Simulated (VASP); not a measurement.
# Cs2HfF6 (P-3m1) in VASP: further runs

Runs on Cs2HfF6. Level: r2SCAN. Tasks: single point.

Everything below comes from runs of VASP 6.6.1. Logs are shortened: lines on timing, memory, paths and dates and some standing lists are left out, and cuts for length are marked.

### 1 The cell of the first run

The structure is trigonal, space group P-3m1 (No. 164). Conventional cell: a = 6.427 Å, b = 6.427 Å, c = 5.014 Å, α = 90.00°, β = 90.00°, γ = 120.00°. Cs (site symmetry 3m) has 12 F at 3.13 to 3.33 Å and 3 Hf at 4.01 Å and 3 Cs at 4.20 Å within 4.2 Å. Within 2.7 Å of Hf (site symmetry -3m) lie 6 F at 2.01 Å. Within 2.9 Å of F (site symmetry m) lie 1 Hf at 2.01 Å and 4 F at 2.78 to 2.90 Å.

### 2 Single point, r2SCAN

Input file POSCAR:

```
Cs2HfF6
1.0
    6.4266376897      0.0000000029      0.0000000000
   -3.2133188474      5.5656314988      0.0000000000
    0.0000000000      0.0000000000      5.0144593800
Cs Hf F
2 1 6
Direct
    0.3333333333      0.6666666667      0.6961974474
    0.6666666667      0.3333333333      0.3038025526
    0.0000000000      0.0000000000      0.0000000000
    0.1503833191      0.8496166809      0.2211627756
    0.1503833191      0.3007666381      0.2211627756
    0.6992333619      0.8496166809      0.2211627756
    0.8496166809      0.1503833191      0.7788372244
    0.3007666381      0.1503833191      0.7788372244
    0.8496166809      0.6992333619      0.7788372244
```

Input file INCAR.step1:

```
PREC = Accurate
ENCUT = 520
ISMEAR = -1
SIGMA = 0.02
LREAL = F
LASPH = T
NELM = 100
NBANDS = 45
GGA = PE
ALGO = Normal
EDIFF = 1E-4
LWAVE = T
LCHARG = F
```

Input file INCAR.step2:

```
PREC = Accurate
ENCUT = 520
EDIFF = 1E-6
ISMEAR = -1
SIGMA = 0.02
LREAL = F
LASPH = T
NELM = 100
ALGO = Normal
ISIF = 2
LWAVE = F
LCHARG = F
METAGGA = R2SCAN
LMIXTAU = T
NBANDS = 45
ISTART = 1
```

Input file KPOINTS:

```
regular mesh
0
Gamma
  6 6 6
```

Potentials or basis: VASP PAW PBE potentials, release 64 (Cs_sv, Hf_pv, F).

Run with:

```bash
$ cat potpaw_PBE.64/Cs_sv/POTCAR potpaw_PBE.64/Hf_pv/POTCAR potpaw_PBE.64/F/POTCAR > POTCAR
$ cp INCAR.step1 INCAR
$ mpirun -np 1 vasp_std > vasp.out
$ cp INCAR.step2 INCAR
$ mpirun -np 1 vasp_std > vasp.out
```

OUTCAR:

```text
PREC = Accurate
   ENCUT = 520
   EDIFF = 1E-6
   ISMEAR = -1
   LREAL = F
   LASPH = T
   NELM = 100
   ISIF = 2
   METAGGA = R2SCAN
   ISTART = 1

 ion  position               nearest neighbor table
   1  0.333  0.667  0.696-
   2  0.667  0.333  0.304-
   3  0.000  0.000  0.000-   6 2.01   8 2.01   5 2.01   9 2.01   4 2.01   7 2.01
   4  0.150  0.850  0.221-   3 2.01
   5  0.150  0.301  0.221-   3 2.01
   6  0.699  0.850  0.221-   3 2.01
   7  0.850  0.150  0.779-   3 2.01
   8  0.301  0.150  0.779-   3 2.01
   9  0.850  0.699  0.779-   3 2.01

  LATTYP: Found a hexagonal cell.
 ALAT       =     6.4266376897
 C/A-ratio  =     0.7802617204

  Lattice vectors:

 A1 = (   6.4266376897,   0.0000000029,   0.0000000000)
 A2 = (  -3.2133188474,   5.5656314988,   0.0000000000)
 A3 = (   0.0000000000,   0.0000000000,   5.0144593800)

Analysis of symmetry for initial positions (statically):
=====================================================================
 Subroutine PRICEL returns:
 Original cell was already a primitive cell.

 Routine SETGRP: Setting up the symmetry group for a
 hexagonal supercell.

 Subroutine GETGRP returns: Found 12 space group operations
 (whereof 12 operations were pure point group operations)
 out of a pool of 24 trial point group operations.

The static configuration has the point symmetry D_3d.

Analysis of symmetry for dynamics (positions and initial velocities):
=====================================================================
 Subroutine PRICEL returns:
 Original cell was already a primitive cell.

 Routine SETGRP: Setting up the symmetry group for a
 hexagonal supercell.

 Subroutine GETGRP returns: Found 12 space group operations
 (whereof 12 operations were pure point group operations)
 out of a pool of 24 trial point group operations.

The dynamic configuration has the point symmetry D_3d.

 Subroutine INISYM returns: Found 12 space group operations
 (whereof 12 operations are pure point group operations),
 and found     1 'primitive' translations

----------------------------------------------------------------------------------------

                                     Primitive cell

  volume of cell :     179.3587

  direct lattice vectors                    reciprocal lattice vectors
     6.426637690  0.000000003  0.000000000     0.155602361  0.089837065  0.000000000
    -3.213318847  5.565631499  0.000000000    -0.000000000  0.179674130  0.000000000
     0.000000000  0.000000000  5.014459380     0.000000000  0.000000000  0.199423293

  length of vectors
     6.426637690  6.426637690  5.014459380     0.179674130  0.179674130  0.199423293

  position of ions in fractional coordinates (direct lattice)
     0.333333333  0.666666667  0.696197447
     0.666666667  0.333333333  0.303802553
     0.000000000  0.000000000  0.000000000
     0.150383319  0.849616681  0.221162776
     0.150383319  0.300766638  0.221162776
     0.699233362  0.849616681  0.221162776
     0.849616681  0.150383319  0.778837224
     0.300766638  0.150383319  0.778837224
     0.849616681  0.699233362  0.778837224

  ion indices of the primitive-cell ions
   primitive index   ion index
                 1           1
                 2           2
                 3           3
                 4           4
                 5           5
                 6           6
                 7           7
                 8           8
                 9           9

----------------------------------------------------------------------------------------

 KPOINTS: regular mesh

Automatic generation of k-mesh.
 Grid dimensions read from file:
 generate k-points for:    6    6    6

 Generating k-lattice:

  Cartesian coordinates                     Fractional coordinates (reciprocal lattice)
     0.025933727  0.014972844  0.000000000     0.166666667 -0.000000000  0.000000000
    -0.000000000  0.029945688  0.000000000     0.000000000  0.166666667  0.000000000
     0.000000000  0.000000000  0.033237215     0.000000000  0.000000000  0.166666667

  Length of vectors
     0.029945688  0.029945688  0.033237215

  Shift w.r.t. Gamma in fractional coordinates (k-lattice)
     0.000000000  0.000000000  0.000000000

 Subroutine IBZKPT returns following result:
 ===========================================

 Found     34 irreducible k-points:

 Following reciprocal coordinates:
            Coordinates               Weight
  0.000000  0.000000  0.000000      1.000000
  0.166667 -0.000000  0.000000      6.000000
  0.333333 -0.000000  0.000000      6.000000
  0.500000  0.000000  0.000000      3.000000
  0.166667  0.166667  0.000000      6.000000
  0.333333  0.166667  0.000000     12.000000
[... 16 lines left out ...]
  0.500000  0.000000  0.333333      6.000000
  0.166667  0.166667  0.333333     12.000000
 [... further k-points ...]
   k-points           NKPTS =     34   k-points in BZ     NKDIM =     34   number of bands    NBANDS=     45
   number of dos      NEDOS =    301   number of ions     NIONS =      9
   total plane-waves  NPLWV =  92160
   dimension x,y,z NGX =    48 NGY =   48 NGZ =   40
   dimension x,y,z NGXF=    96 NGYF=   96 NGZF=   80
   ions per type =               2   1   6
   NGX,Y,Z   is equivalent  to a cutoff of  12.42, 12.42, 13.26 a.u.
   NGXF,Y,Z  is equivalent  to a cutoff of  24.83, 24.83, 26.52 a.u.
 SYSTEM =  unknown system
   PREC   = accura    normal or accurate (medium, high low for compatibility)
   ISTART =      1    job   : 0-new  1-cont  2-samecut
   ICHARG =      0    charge: 1-file 2-atom 10-const
   ISPIN  =      1    spin polarized calculation?
   LNONCOLLINEAR =      F non collinear calculations
   LSORBIT =      F    spin-orbit coupling
   LASPH  =      T    aspherical Exc in radial PAW
   ENCUT  =  520.0 eV  38.22 Ry    6.18 a.u.  11.95 11.95  9.32*2*pi/ulx,y,z
   NELM   =    100;   NELMIN=  2; NELMDL=  0     # of ELM steps
   EDIFF  = 0.1E-05   stopping-criterion for ELM
   LREAL  =      F    real-space projection
   EDIFFG = 0.1E-04   stopping-criterion for IOM
   NSW    =      0    number of steps for IOM
   IBRION =     -1    ionic relax: 0-MD 1-quasi-New 2-CG
   NFREE  =      0    steps in history (QN), initial steepest desc. (CG)
   ISIF   =      2    stress and relaxation
   ISYM   =      2    0-nonsym 1-usesym 2-fastsym
   POTIM  = 0.5000    time-step for ionic-motion
   TEBEG  =    0.0;   TEEND  =   0.0 temperature during run
   PSTRESS=    0.0 pullay stress
   NELECT =      70.0000    total number of electrons
   NUPDOWN=      -1.0000    fix difference up-down
   EMIN   =  10.00;   EMAX   =-10.00  energy-range for DOS
   EFERMI =   0.00;   METHOD = LEGACY
   ISMEAR =    -1;   SIGMA  =   0.02  broadening in eV -4-tet -1-fermi 0-gaus
   EFERMI_NEDOS =   21; number of points for ismear=-14 and -15
   IALGO  =     38    algorithm
   IMIX   =      4    mixing-type and parameters
     AMIX     =   0.40;   BMIX     =  1.00
     AMIX_MAG =   1.60;   BMIX_MAG =  1.00
  volume/ion in A,a.u.               =      19.93       134.49
  Fermi-wavevector in a.u.,A,eV,Ry     =   1.196373  2.260818 19.474143  1.431309
  Thomas-Fermi vector in A             =   2.332315
   LORBIT       =      0    0 simple, 1 ext, 2 COOP (PROOUT), +10 PAW based schemes
   METAGGA = R2SCAN    functional components
   LHFCALC =     F    Hartree Fock is set to
   AEXX    =    0.0000 exact exchange contribution
   IVDW    =     0    specifies the selected vdW correction
   LEPSILON=     F    determine dielectric tensor
   LRPA    =     F    only Hartree local field effects (RPA)
 non-spin polarized calculation
  energy-cutoff  :      520.00
  volume of cell :      179.36
 maximum number of plane-waves:      4854
   NGX = 23   NGY = 23   NGZ = 19

 number of electron      69.9999975 magnetization

 Free energy of the ion-electron system (eV)
  ---------------------------------------------------
  ext. energy  EPLUGINS =         0.00000000
  ---------------------------------------------------
  free energy    TOTEN  =      -147.50512202 eV

  energy without entropy =     -147.50512202  energy(sigma->0) =     -147.50512202

 E-fermi :  -2.7932     XC(G=0):  -9.1667

 val. band max:       -3.2823955553   @ k =   0.0000   0.0000   0.1667
 cond. band min:       4.9054291838   @ k =   0.0000   0.0000   0.0000
 fundamental gap:      8.1878247391
 Fermi energy:        -2.7932459801

 k-point     1 :       0.0000    0.0000    0.0000
  band No.  band energies     occupation
      1     -31.7993      2.00000
      2     -31.7993      2.00000
      3     -31.7716      2.00000
      4     -24.1269      2.00000
      5     -23.8874      2.00000
      6     -23.8874      2.00000
[... 37 lines left out ...]
     44       7.8650      0.00000
     45       8.0212      0.00000

 k-point     2 :       0.1667   -0.0000    0.0000
  band No.  band energies     occupation
      1     -31.7994      2.00000
      2     -31.7993      2.00000
      3     -31.7716      2.00000
      4     -24.1179      2.00000
      5     -23.8915      2.00000
      6     -23.8871      2.00000
[... 37 lines left out ...]
     44       7.9545      0.00000
     45       8.1372      0.00000

 k-point     3 :       0.3333   -0.0000    0.0000
  band No.  band energies     occupation
      1     -31.7996      2.00000
      2     -31.7994      2.00000
      3     -31.7715      2.00000
      4     -24.0990      2.00000
      5     -23.8993      2.00000
      6     -23.8863      2.00000
[... 997 lines left out ...]
     44       7.7778      0.00000
     45       8.5214      0.00000

 k-point    24 :       0.1667    0.1667    0.3333
  band No.  band energies     occupation
      1     -31.7989      2.00000
      2     -31.7988      2.00000
      3     -31.7738      2.00000
      4     -24.0567      2.00000
      5     -23.9169      2.00000
      6     -23.9071      2.00000
[... 37 lines left out ...]
     44       7.8833      0.00000
     45       8.5063      0.00000

 [... further k-points ...]

------------------------ aborting loop because EDIFF is reached ----------------------------------------

  FORCE on cell =-STRESS in cart. coord.  units (eV):
  Direction    XX          YY          ZZ          XY          YZ          ZX
  --------------------------------------------------------------------------------------
  -------------------------------------------------------------------------------------
  Total       -1.6846421     -1.6846421     -1.5155838      0.0000000      0.0000000      0.0000000
  in kB      -15.0485910    -15.0485910    -13.5384257      0.0000000      0.0000000      0.0000000
  external PRESSURE =     -14.5452026 kB  Pullay stress =       0.0000000 kB

 VOLUME and BASIS-vectors are now :
 -----------------------------------------------------------------------------
  energy-cutoff  :      520.00
  volume of cell :      179.36
      direct lattice vectors                 reciprocal lattice vectors
     6.426637690  0.000000003  0.000000000     0.155602361  0.089837065  0.000000000
    -3.213318847  5.565631499  0.000000000    -0.000000000  0.179674130  0.000000000
     0.000000000  0.000000000  5.014459380     0.000000000  0.000000000  0.199423293

 POSITION                                       TOTAL-FORCE (eV/Angst)
 -----------------------------------------------------------------------------------
     -0.00000      3.71042      3.49105        -0.000000     -0.000000     -0.006816
      3.21332      1.85521      1.52341        -0.000000     -0.000000      0.006816
      0.00000      0.00000      0.00000        -0.000000     -0.000000      0.000000
     -1.76363      4.72865      1.10901        -0.157434      0.090894     -0.124920
     -0.00000      1.67396      1.10901         0.000000     -0.181789     -0.124920
      1.76363      4.72865      1.10901         0.157434      0.090894     -0.124920
      4.97695      0.83698      3.90545         0.157434     -0.090894      0.124920
      1.44969      0.83698      3.90545        -0.157434     -0.090894      0.124920
      3.21332      3.89168      3.90545        -0.000000      0.181789      0.124920
 -----------------------------------------------------------------------------------
    total drift:                               -0.000000      0.000000     -0.000000

  FREE ENERGIE OF THE ION-ELECTRON SYSTEM (eV)
  ---------------------------------------------------
  free  energy   TOTEN  =      -147.5051220189 eV

  energy  without entropy=     -147.5051220189  energy(sigma->0) =     -147.50512202
```

Run time: 9.4 min. Hardware: 1 thread of Intel Xeon 6975P-C (Granite Rapids), shared host; peak memory 0.47 GiB.

Results:

```
Free energy            : -147.5051 eV
Pressure               : -1.5 GPa
Largest force          : 0.221 eV/Å
Band gap on the k mesh : 8.19 eV (least direct gap 8.20 eV)
```

Forces on the atoms (eV/Å):
```
Cs   0.000  0.000 -0.007
Cs   0.000  0.000  0.007
Hf   0.000  0.000  0.000
F   -0.157  0.091 -0.125
F    0.000 -0.182 -0.125
F    0.157  0.091 -0.125
F    0.157 -0.091  0.125
F   -0.157 -0.091  0.125
F    0.000  0.182  0.125
```

Caveat: the PAW data sets were made with another functional, which shifts forces and pressure a little; spin-orbit coupling is left out, which moves the levels of the heavy elements.

### 3 Single point, r2SCAN

This run uses another cell than the first one, of 20.32 Å³/atom.

Input file POSCAR:

```
Cs2HfF6
1.0
    6.4683702779      0.0000000000      0.0000000000
   -3.2341851390      5.6017729818      0.0000000000
    0.0000000000      0.0000000000      5.0470217200
Cs Hf F
2 1 6
Direct
    0.3333333333      0.6666666667      0.6954638166
    0.6666666667      0.3333333333      0.3045361834
    0.0000000000      0.0000000000      0.0000000000
    0.1494296281      0.8505703719      0.2201210855
    0.1494296281      0.2988592562      0.2201210855
    0.7011407438      0.8505703719      0.2201210855
    0.8505703719      0.1494296281      0.7798789145
    0.2988592562      0.1494296281      0.7798789145
    0.8505703719      0.7011407438      0.7798789145
```

Input file INCAR.step1:

```
ALGO = Normal ; EDIFF = 1E-4
ENCUT = 520 ; GGA = PE
ISMEAR = -1 ; LASPH = True
LCHARG = False ; LREAL = False
LWAVE = True ; NBANDS = 45
NELM = 100 ; PREC = Accurate
SIGMA = 0.02
```

Input file INCAR.step2:

```
ALGO = Normal ; EDIFF = 1E-7
ENCUT = 520 ; ISIF = 2
ISMEAR = -1 ; ISTART = 1
LASPH = True ; LCHARG = False
LMIXTAU = True ; LREAL = False
LWAVE = False ; METAGGA = R2SCAN
NBANDS = 45 ; NELM = 100
PREC = Accurate ; SIGMA = 0.02
```

Input file KPOINTS:

```
k-points
0
Gamma
  6 6 6
```

Potentials or basis: VASP PAW PBE potentials, release 64 (Cs_sv, Hf_pv, F).

Run with:

```bash
$ cat potpaw_PBE.64/Cs_sv/POTCAR potpaw_PBE.64/Hf_pv/POTCAR potpaw_PBE.64/F/POTCAR > POTCAR
$ cp INCAR.step1 INCAR
$ mpirun -np 1 vasp_std > vasp.out
$ cp INCAR.step2 INCAR
$ mpirun -np 1 vasp_std > vasp.out
```

Wall time 8.8 min (1 thread of Intel Xeon 6975P-C (Granite Rapids), shared host); peak memory 0.47 GiB.

The run converged. Its results:

```
Free energy            : -147.4897 eV
Pressure               : -1.8 GPa
Largest force          : 0.219 eV/Å
Band gap on the k mesh : 8.12 eV (least direct gap 8.13 eV)
```

Forces on the atoms (eV/Å):
```
Cs   0.000  0.000 -0.007
Cs   0.000  0.000  0.007
Hf   0.000  0.000  0.000
F   -0.153  0.088 -0.129
F    0.000 -0.177 -0.129
F    0.153  0.088 -0.129
F    0.153 -0.088  0.129
F   -0.153 -0.088  0.129
F    0.000  0.177  0.129
```

Stress tensor (GPa, compression positive):
```
-1.91  0.00  0.00
 0.00 -1.91  0.00
 0.00  0.00 -1.70
```

Levels at points of the mesh, in eV from the valence-band top:
| k point | band 32 | band 33 | band 34 | band 35 | band 36 | band 37 | band 38 | band 39 |
| --- | --- | --- | --- | --- | --- | --- | --- | --- |
| (0.00, 0.00, 0.00) | -0.08 | -0.03 | -0.01 | -0.01 | 8.12 | 8.42 | 8.42 | 8.60 |
| (0.50, 0.00, 0.00) | -0.16 | -0.10 | -0.09 | -0.05 | 8.48 | 8.62 | 8.66 | 9.79 |
| (0.00, 0.00, 0.50) | -0.24 | -0.13 | -0.02 | -0.02 | 8.58 | 8.58 | 8.63 | 9.84 |
| (0.50, 0.00, 0.50) | -0.23 | -0.18 | -0.10 | -0.02 | 8.57 | 8.59 | 8.70 | 9.96 |

Caveat: the PAW data sets were made with another functional, which shifts forces and pressure a little; spin-orbit coupling is left out, which moves the levels of the heavy elements. r2SCAN opens gaps a little over a GGA but as a rule still falls short of measured ones.
